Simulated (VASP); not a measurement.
# B4C (Pm-3m) in VASP: notebook

Runs on B4C. Level: PBE. Tasks: single point.

All numbers are computed with VASP 6.6.1; they aren't measurements. Logs are shortened: lines on timing, memory, paths and dates and some standing lists are left out, and cuts for length are marked.

### Step 1. The cell of the first run

The structure is cubic, space group Pm-3m (No. 221). Conventional cell: a = 3.279 Å, b = 3.279 Å, c = 3.279 Å, α = 90.00°, β = 90.00°, γ = 90.00°. B (site symmetry 4/mmm) has 2 C at 1.64 Å within 2.2 Å. Within 3.1 Å of B (site symmetry m-3m) lie 12 B at 2.32 Å and 8 C at 2.84 Å. C (site symmetry m-3m) has 6 B at 1.64 Å within 2.2 Å.

The cell was generated, and may not be a known phase.

### Step 2. Single point, PBE, collinear spin

Contents of INCAR:

```
SYSTEM = B4C
PREC     = Accurate       ! precision mode
ENCUT    = 600            ! plane-wave cutoff, eV
EDIFF    = 1E-6           ! SCF threshold, eV
ISMEAR   = 0              ! smearing method
SIGMA    = 0.1            ! smearing width, eV
LREAL    = .FALSE.        ! projectors in reciprocal space
LASPH    = .TRUE.         ! aspherical terms in the spheres
NELM     = 200            ! most SCF steps
ALGO     = Normal         ! electronic algorithm
ISIF     = 2              ! what is computed and relaxed
LWAVE    = .FALSE.        ! write WAVECAR
LCHARG   = .FALSE.        ! write CHGCAR
ISPIN    = 2              ! spin polarisation
MAGMOM   = 0 0 0 0 1      ! initial moments
LORBIT   = 11             ! projections on sites
GGA      = PE             ! functional
NBANDS   = 20             ! bands
GGA_COMPAT= .FALSE.
```

Contents of KPOINTS:

```
regular mesh
0
G
  6 6 6
  0 0 0
```

Contents of POSCAR:

```
B4C
1.0
    3.2791362363      0.0000000000      0.0000000000
    0.0000000000      3.2791362363      0.0000000000
    0.0000000000      0.0000000000      3.2791362363
B C
4 1
Direct
    0.0000000000      0.5000000000      0.5000000000
    0.5000000000      0.5000000000      0.0000000000
    0.5000000000      0.0000000000      0.5000000000
    0.0000000000      0.0000000000      0.0000000000
    0.5000000000      0.5000000000      0.5000000000
```

Potentials or basis: VASP PAW PBE potentials, release 64 (B, C).

The run is started by

```sh
$ cat potpaw_PBE.64/B/POTCAR potpaw_PBE.64/C/POTCAR > POTCAR
$ mpirun -np 1 vasp_std > vasp.out
```

OUTCAR:

```text
SYSTEM = B4C
   PREC = Accurate
   ENCUT = 600
   EDIFF = 1E-6
   ISMEAR = 0
   LREAL = .FALSE.
   LASPH = .TRUE.
   NELM = 200
   ISIF = 2
   ISPIN = 2
   LORBIT = 11
   GGA = PE

 ion  position               nearest neighbor table
   1  0.000  0.500  0.500-   5 1.64   5 1.64
   2  0.500  0.500  0.000-   5 1.64   5 1.64
   3  0.500  0.000  0.500-   5 1.64   5 1.64
   4  0.000  0.000  0.000-
   5  0.500  0.500  0.500-   1 1.64   2 1.64   3 1.64   2 1.64   3 1.64   1 1.64

  LATTYP: Found a simple cubic cell.
 ALAT       =     3.2791362363

  Lattice vectors:

 A1 = (   3.2791362363,   0.0000000000,   0.0000000000)
 A2 = (   0.0000000000,   3.2791362363,   0.0000000000)
 A3 = (   0.0000000000,   0.0000000000,   3.2791362363)

Analysis of symmetry for initial positions (statically):
=====================================================================
 Subroutine PRICEL returns:
 Original cell was already a primitive cell.

 Routine SETGRP: Setting up the symmetry group for a
 simple cubic supercell.

 Subroutine GETGRP returns: Found 48 space group operations
 (whereof 48 operations were pure point group operations)
 out of a pool of 48 trial point group operations.

The static configuration has the point symmetry O_h .

Analysis of symmetry for dynamics (positions and initial velocities):
=====================================================================
 Subroutine PRICEL returns:
 Original cell was already a primitive cell.

 Routine SETGRP: Setting up the symmetry group for a
 simple cubic supercell.

 Subroutine GETGRP returns: Found 48 space group operations
 (whereof 48 operations were pure point group operations)
 out of a pool of 48 trial point group operations.

The dynamic configuration has the point symmetry O_h .

Analysis of structural, dynamic, and magnetic symmetry:
=====================================================================
 Subroutine PRICEL returns:
 Original cell was already a primitive cell.

 Routine SETGRP: Setting up the symmetry group for a
 simple cubic supercell.

 Subroutine GETGRP returns: Found 48 space group operations
 (whereof 48 operations were pure point group operations)
 out of a pool of 48 trial point group operations.

The overall configuration has the point symmetry O_h .

 Subroutine INISYM returns: Found 48 space group operations
 (whereof 48 operations are pure point group operations),
 and found     1 'primitive' translations

----------------------------------------------------------------------------------------

                                     Primitive cell

  volume of cell :      35.2597

  direct lattice vectors                    reciprocal lattice vectors
     3.279136236  0.000000000  0.000000000     0.304958357  0.000000000  0.000000000
     0.000000000  3.279136236  0.000000000     0.000000000  0.304958357  0.000000000
     0.000000000  0.000000000  3.279136236     0.000000000  0.000000000  0.304958357

  length of vectors
     3.279136236  3.279136236  3.279136236     0.304958357  0.304958357  0.304958357

  position of ions in fractional coordinates (direct lattice)
     0.000000000  0.500000000  0.500000000
     0.500000000  0.500000000  0.000000000
     0.500000000  0.000000000  0.500000000
     0.000000000  0.000000000  0.000000000
     0.500000000  0.500000000  0.500000000

  ion indices of the primitive-cell ions
   primitive index   ion index
                 1           1
                 2           2
                 3           3
                 4           4
                 5           5

----------------------------------------------------------------------------------------

 KPOINTS: regular mesh

Automatic generation of k-mesh.
 Grid dimensions read from file:
 generate k-points for:    6    6    6

 Generating k-lattice:

  Cartesian coordinates                     Fractional coordinates (reciprocal lattice)
     0.050826393  0.000000000  0.000000000     0.166666667  0.000000000  0.000000000
     0.000000000  0.050826393  0.000000000     0.000000000  0.166666667  0.000000000
     0.000000000  0.000000000  0.050826393     0.000000000  0.000000000  0.166666667

  Length of vectors
     0.050826393  0.050826393  0.050826393

  Shift w.r.t. Gamma in fractional coordinates (k-lattice)
     0.000000000  0.000000000  0.000000000

 Subroutine IBZKPT returns following result:
 ===========================================

 Found     20 irreducible k-points:

 Following reciprocal coordinates:
            Coordinates               Weight
  0.000000  0.000000  0.000000      1.000000
  0.166667  0.000000  0.000000      6.000000
  0.333333  0.000000  0.000000      6.000000
  0.500000  0.000000  0.000000      3.000000
  0.166667  0.166667  0.000000     12.000000
  0.333333  0.166667  0.000000     24.000000
[... 12 lines left out ...]
  0.500000  0.500000  0.333333      6.000000
  0.500000  0.500000  0.500000      1.000000
   k-points           NKPTS =     20   k-points in BZ     NKDIM =     20   number of bands    NBANDS=     20
   number of dos      NEDOS =    301   number of ions     NIONS =      5
   total plane-waves  NPLWV =  21952
   dimension x,y,z NGX =    28 NGY =   28 NGZ =   28
   dimension x,y,z NGXF=    56 NGYF=   56 NGZF=   56
   ions per type =               4   1
   NGX,Y,Z   is equivalent  to a cutoff of  14.20, 14.20, 14.20 a.u.
   NGXF,Y,Z  is equivalent  to a cutoff of  28.39, 28.39, 28.39 a.u.
 SYSTEM =  B4C
   PREC   = accura    normal or accurate (medium, high low for compatibility)
   ISTART =      0    job   : 0-new  1-cont  2-samecut
   ICHARG =      2    charge: 1-file 2-atom 10-const
   ISPIN  =      2    spin polarized calculation?
   LNONCOLLINEAR =      F non collinear calculations
   LSORBIT =      F    spin-orbit coupling
   LASPH  =      T    aspherical Exc in radial PAW
   ENCUT  =  600.0 eV  44.10 Ry    6.64 a.u.   6.55  6.55  6.55*2*pi/ulx,y,z
   NELM   =    200;   NELMIN=  2; NELMDL= -5     # of ELM steps
   EDIFF  = 0.1E-05   stopping-criterion for ELM
   LREAL  =      F    real-space projection
   EDIFFG = 0.1E-04   stopping-criterion for IOM
   NSW    =      0    number of steps for IOM
   IBRION =     -1    ionic relax: 0-MD 1-quasi-New 2-CG
   NFREE  =      0    steps in history (QN), initial steepest desc. (CG)
   ISIF   =      2    stress and relaxation
   ISYM   =      2    0-nonsym 1-usesym 2-fastsym
   POTIM  = 0.5000    time-step for ionic-motion
   TEBEG  =    0.0;   TEEND  =   0.0 temperature during run
   PSTRESS=    0.0 pullay stress
   NELECT =      16.0000    total number of electrons
   NUPDOWN=      -1.0000    fix difference up-down
   EMIN   =  10.00;   EMAX   =-10.00  energy-range for DOS
   EFERMI =   0.00;   METHOD = LEGACY
   ISMEAR =     0;   SIGMA  =   0.10  broadening in eV -4-tet -1-fermi 0-gaus
   EFERMI_NEDOS =   21; number of points for ismear=-14 and -15
   IALGO  =     38    algorithm
   IMIX   =      4    mixing-type and parameters
     AMIX     =   0.40;   BMIX     =  1.00
     AMIX_MAG =   1.60;   BMIX_MAG =  1.00
  volume/ion in A,a.u.               =       7.05        47.59
  Fermi-wavevector in a.u.,A,eV,Ry     =   1.258023  2.377319 21.532889  1.582623
  Thomas-Fermi vector in A             =   2.391653
   LORBIT       =     11    0 simple, 1 ext, 2 COOP (PROOUT), +10 PAW based schemes
   GGA     = PE    functional components
   LHFCALC =     F    Hartree Fock is set to
   AEXX    =    0.0000 exact exchange contribution
   IVDW    =     0    specifies the selected vdW correction
   LEPSILON=     F    determine dielectric tensor
   LRPA    =     F    only Hartree local field effects (RPA)
 spin polarized calculation
 Gauss-broadening in eV      SIGMA  =   0.10
  energy-cutoff  :      600.00
  volume of cell :       35.26
 maximum number of plane-waves:      1208
 NGX is ok and might be reduce to    28
   NGX = 13   NGY = 13   NGZ = 13

 number of electron      15.9999999 magnetization       0.0001721

 number of electron      15.9999999 magnetization      -0.0000454

 Free energy of the ion-electron system (eV)
  ---------------------------------------------------
  ext. energy  EPLUGINS =         0.00000000
  ---------------------------------------------------
  free energy    TOTEN  =       -25.83343828 eV

  energy without entropy =      -25.81598005  energy(sigma->0) =      -25.82470916

 E-fermi :   8.0707     XC(G=0): -12.2149

 val. band max:        8.0380314934   @ k =   0.5000   0.1667   0.0000
 cond. band min:       8.0845047696   @ k =   0.3333   0.3333   0.1667
 fundamental gap:      0.0464732763
 Fermi energy:         8.0707017336

 spin component 1

 k-point     1 :       0.0000    0.0000    0.0000
  band No.  band energies     occupation
      1     -10.6377      1.00000
      2      -1.3819      1.00000
      3      -1.3819      1.00000
      4      -1.3819      1.00000
      5       1.7080      1.00000
      6       5.7069      1.00000
[... 12 lines left out ...]
     19      19.8098      0.00000
     20      19.8098      0.00000

 k-point     2 :       0.1667    0.0000    0.0000
  band No.  band energies     occupation
      1     -10.4100      1.00000
      2      -2.7741      1.00000
      3      -1.1695      1.00000
      4      -1.1695      1.00000
      5       2.5959      1.00000
      6       5.9496      1.00000
[... 12 lines left out ...]
     19      21.9053      0.00000
     20      21.9053      0.00000
[... 372 lines left out ...]
      2      -2.6479      1.00000
      3      -2.6479      1.00000
      4      -1.4124      1.00000
      5       0.0409      1.00000
      6       2.1209      1.00000
[... 12 lines left out ...]
     19      18.4578      0.00000
     20      24.4108      0.00000

 k-point    20 :       0.5000    0.5000    0.5000
  band No.  band energies     occupation
      1      -7.9400      1.00000
      2      -1.9275      1.00000
      3      -1.9275      1.00000
      4      -1.9275      1.00000
      5       0.7850      1.00000
      6       0.7850      1.00000
[... 12 lines left out ...]
     19      17.1808      0.00000
     20      23.7274      0.00000
 Fermi energy:         8.0707017336

 spin component 2

 k-point     1 :       0.0000    0.0000    0.0000
  band No.  band energies     occupation
      1     -10.6377      1.00000
      2      -1.3819      1.00000
      3      -1.3819      1.00000
      4      -1.3819      1.00000
      5       1.7079      1.00000
      6       5.7069      1.00000
[... 12 lines left out ...]
     19      19.8098      0.00000
     20      19.8098      0.00000

 k-point     2 :       0.1667    0.0000    0.0000
  band No.  band energies     occupation
      1     -10.4100      1.00000
      2      -2.7741      1.00000
      3      -1.1695      1.00000
      4      -1.1695      1.00000
      5       2.5958      1.00000
      6       5.9496      1.00000
[... 12 lines left out ...]
     19      21.9053      0.00000
     20      21.9053      0.00000
[... 373 lines left out ...]
      3      -2.6479      1.00000
      4      -1.4124      1.00000
      5       0.0409      1.00000
      6       2.1209      1.00000
[... 12 lines left out ...]
     19      18.4578      0.00000
     20      24.4108      0.00000

 k-point    20 :       0.5000    0.5000    0.5000
  band No.  band energies     occupation
      1      -7.9399      1.00000
      2      -1.9275      1.00000
      3      -1.9275      1.00000
      4      -1.9275      1.00000
      5       0.7850      1.00000
      6       0.7850      1.00000
[... 12 lines left out ...]
     19      17.1808      0.00000
     20      23.7274      0.00000

------------------------ aborting loop because EDIFF is reached ----------------------------------------

  FORCE on cell =-STRESS in cart. coord.  units (eV):
  Direction    XX          YY          ZZ          XY          YZ          ZX
  --------------------------------------------------------------------------------------
  -------------------------------------------------------------------------------------
  Total       -0.0943406     -0.0943406     -0.0943406     -0.0000000      0.0000000     -0.0000000
  in kB       -4.2867744     -4.2867744     -4.2867744     -0.0000000      0.0000000     -0.0000000
  external PRESSURE =      -4.2867744 kB  Pullay stress =       0.0000000 kB

 VOLUME and BASIS-vectors are now :
 -----------------------------------------------------------------------------
  energy-cutoff  :      600.00
  volume of cell :       35.26
      direct lattice vectors                 reciprocal lattice vectors
     3.279136236  0.000000000  0.000000000     0.304958357  0.000000000  0.000000000
     0.000000000  3.279136236  0.000000000     0.000000000  0.304958357  0.000000000
     0.000000000  0.000000000  3.279136236     0.000000000  0.000000000  0.304958357

 POSITION                                       TOTAL-FORCE (eV/Angst)
 -----------------------------------------------------------------------------------
      0.00000      1.63957      1.63957         0.000000      0.000000      0.000000
      1.63957      1.63957      0.00000         0.000000      0.000000      0.000000
      1.63957      0.00000      1.63957         0.000000      0.000000      0.000000
      0.00000      0.00000      0.00000         0.000000      0.000000      0.000000
      1.63957      1.63957      1.63957         0.000000      0.000000      0.000000
 -----------------------------------------------------------------------------------
    total drift:                                0.000000      0.000000      0.000000

  FREE ENERGIE OF THE ION-ELECTRON SYSTEM (eV)
  ---------------------------------------------------
  free  energy   TOTEN  =       -25.8334382801 eV

  energy  without entropy=      -25.8159800476  energy(sigma->0) =      -25.82470916

 total charge

# of ion       s       p       d       tot
------------------------------------------
    1        0.681   0.979   0.000   1.659
    2        0.681   0.979   0.000   1.659
    3        0.681   0.979   0.000   1.659
    4        0.704   0.904   0.000   1.607
    5        0.878   1.779   0.000   2.656
--------------------------------------------------
tot          3.623   5.618   0.000   9.241

 magnetization (x)

# of ion       s       p       d       tot
------------------------------------------
    1        0.000   0.000   0.000   0.000
    2        0.000   0.000   0.000   0.000
    3        0.000   0.000   0.000   0.000
    4        0.000  -0.000   0.000  -0.000
    5       -0.000  -0.000   0.000  -0.000
--------------------------------------------------
tot          0.000  -0.000   0.000  -0.000
```

It took 29 s on 1 thread of Intel Xeon 8481C, shared host; peak memory 0.17 GiB.

What came out:

- Free energy: -25.8334 eV
- Pressure: -0.4 GPa
- Band gap on the k mesh: zero (filled and empty bands overlap)
- Net moment: 0.00 μB per cell
- Valence electrons inside the program's atomic spheres: B 1.66, 1.61 (each value once); C 2.66

[end of part 1 of 2]

The gap in the log of VASP goes by the Fermi energy; the results here count the filled bands.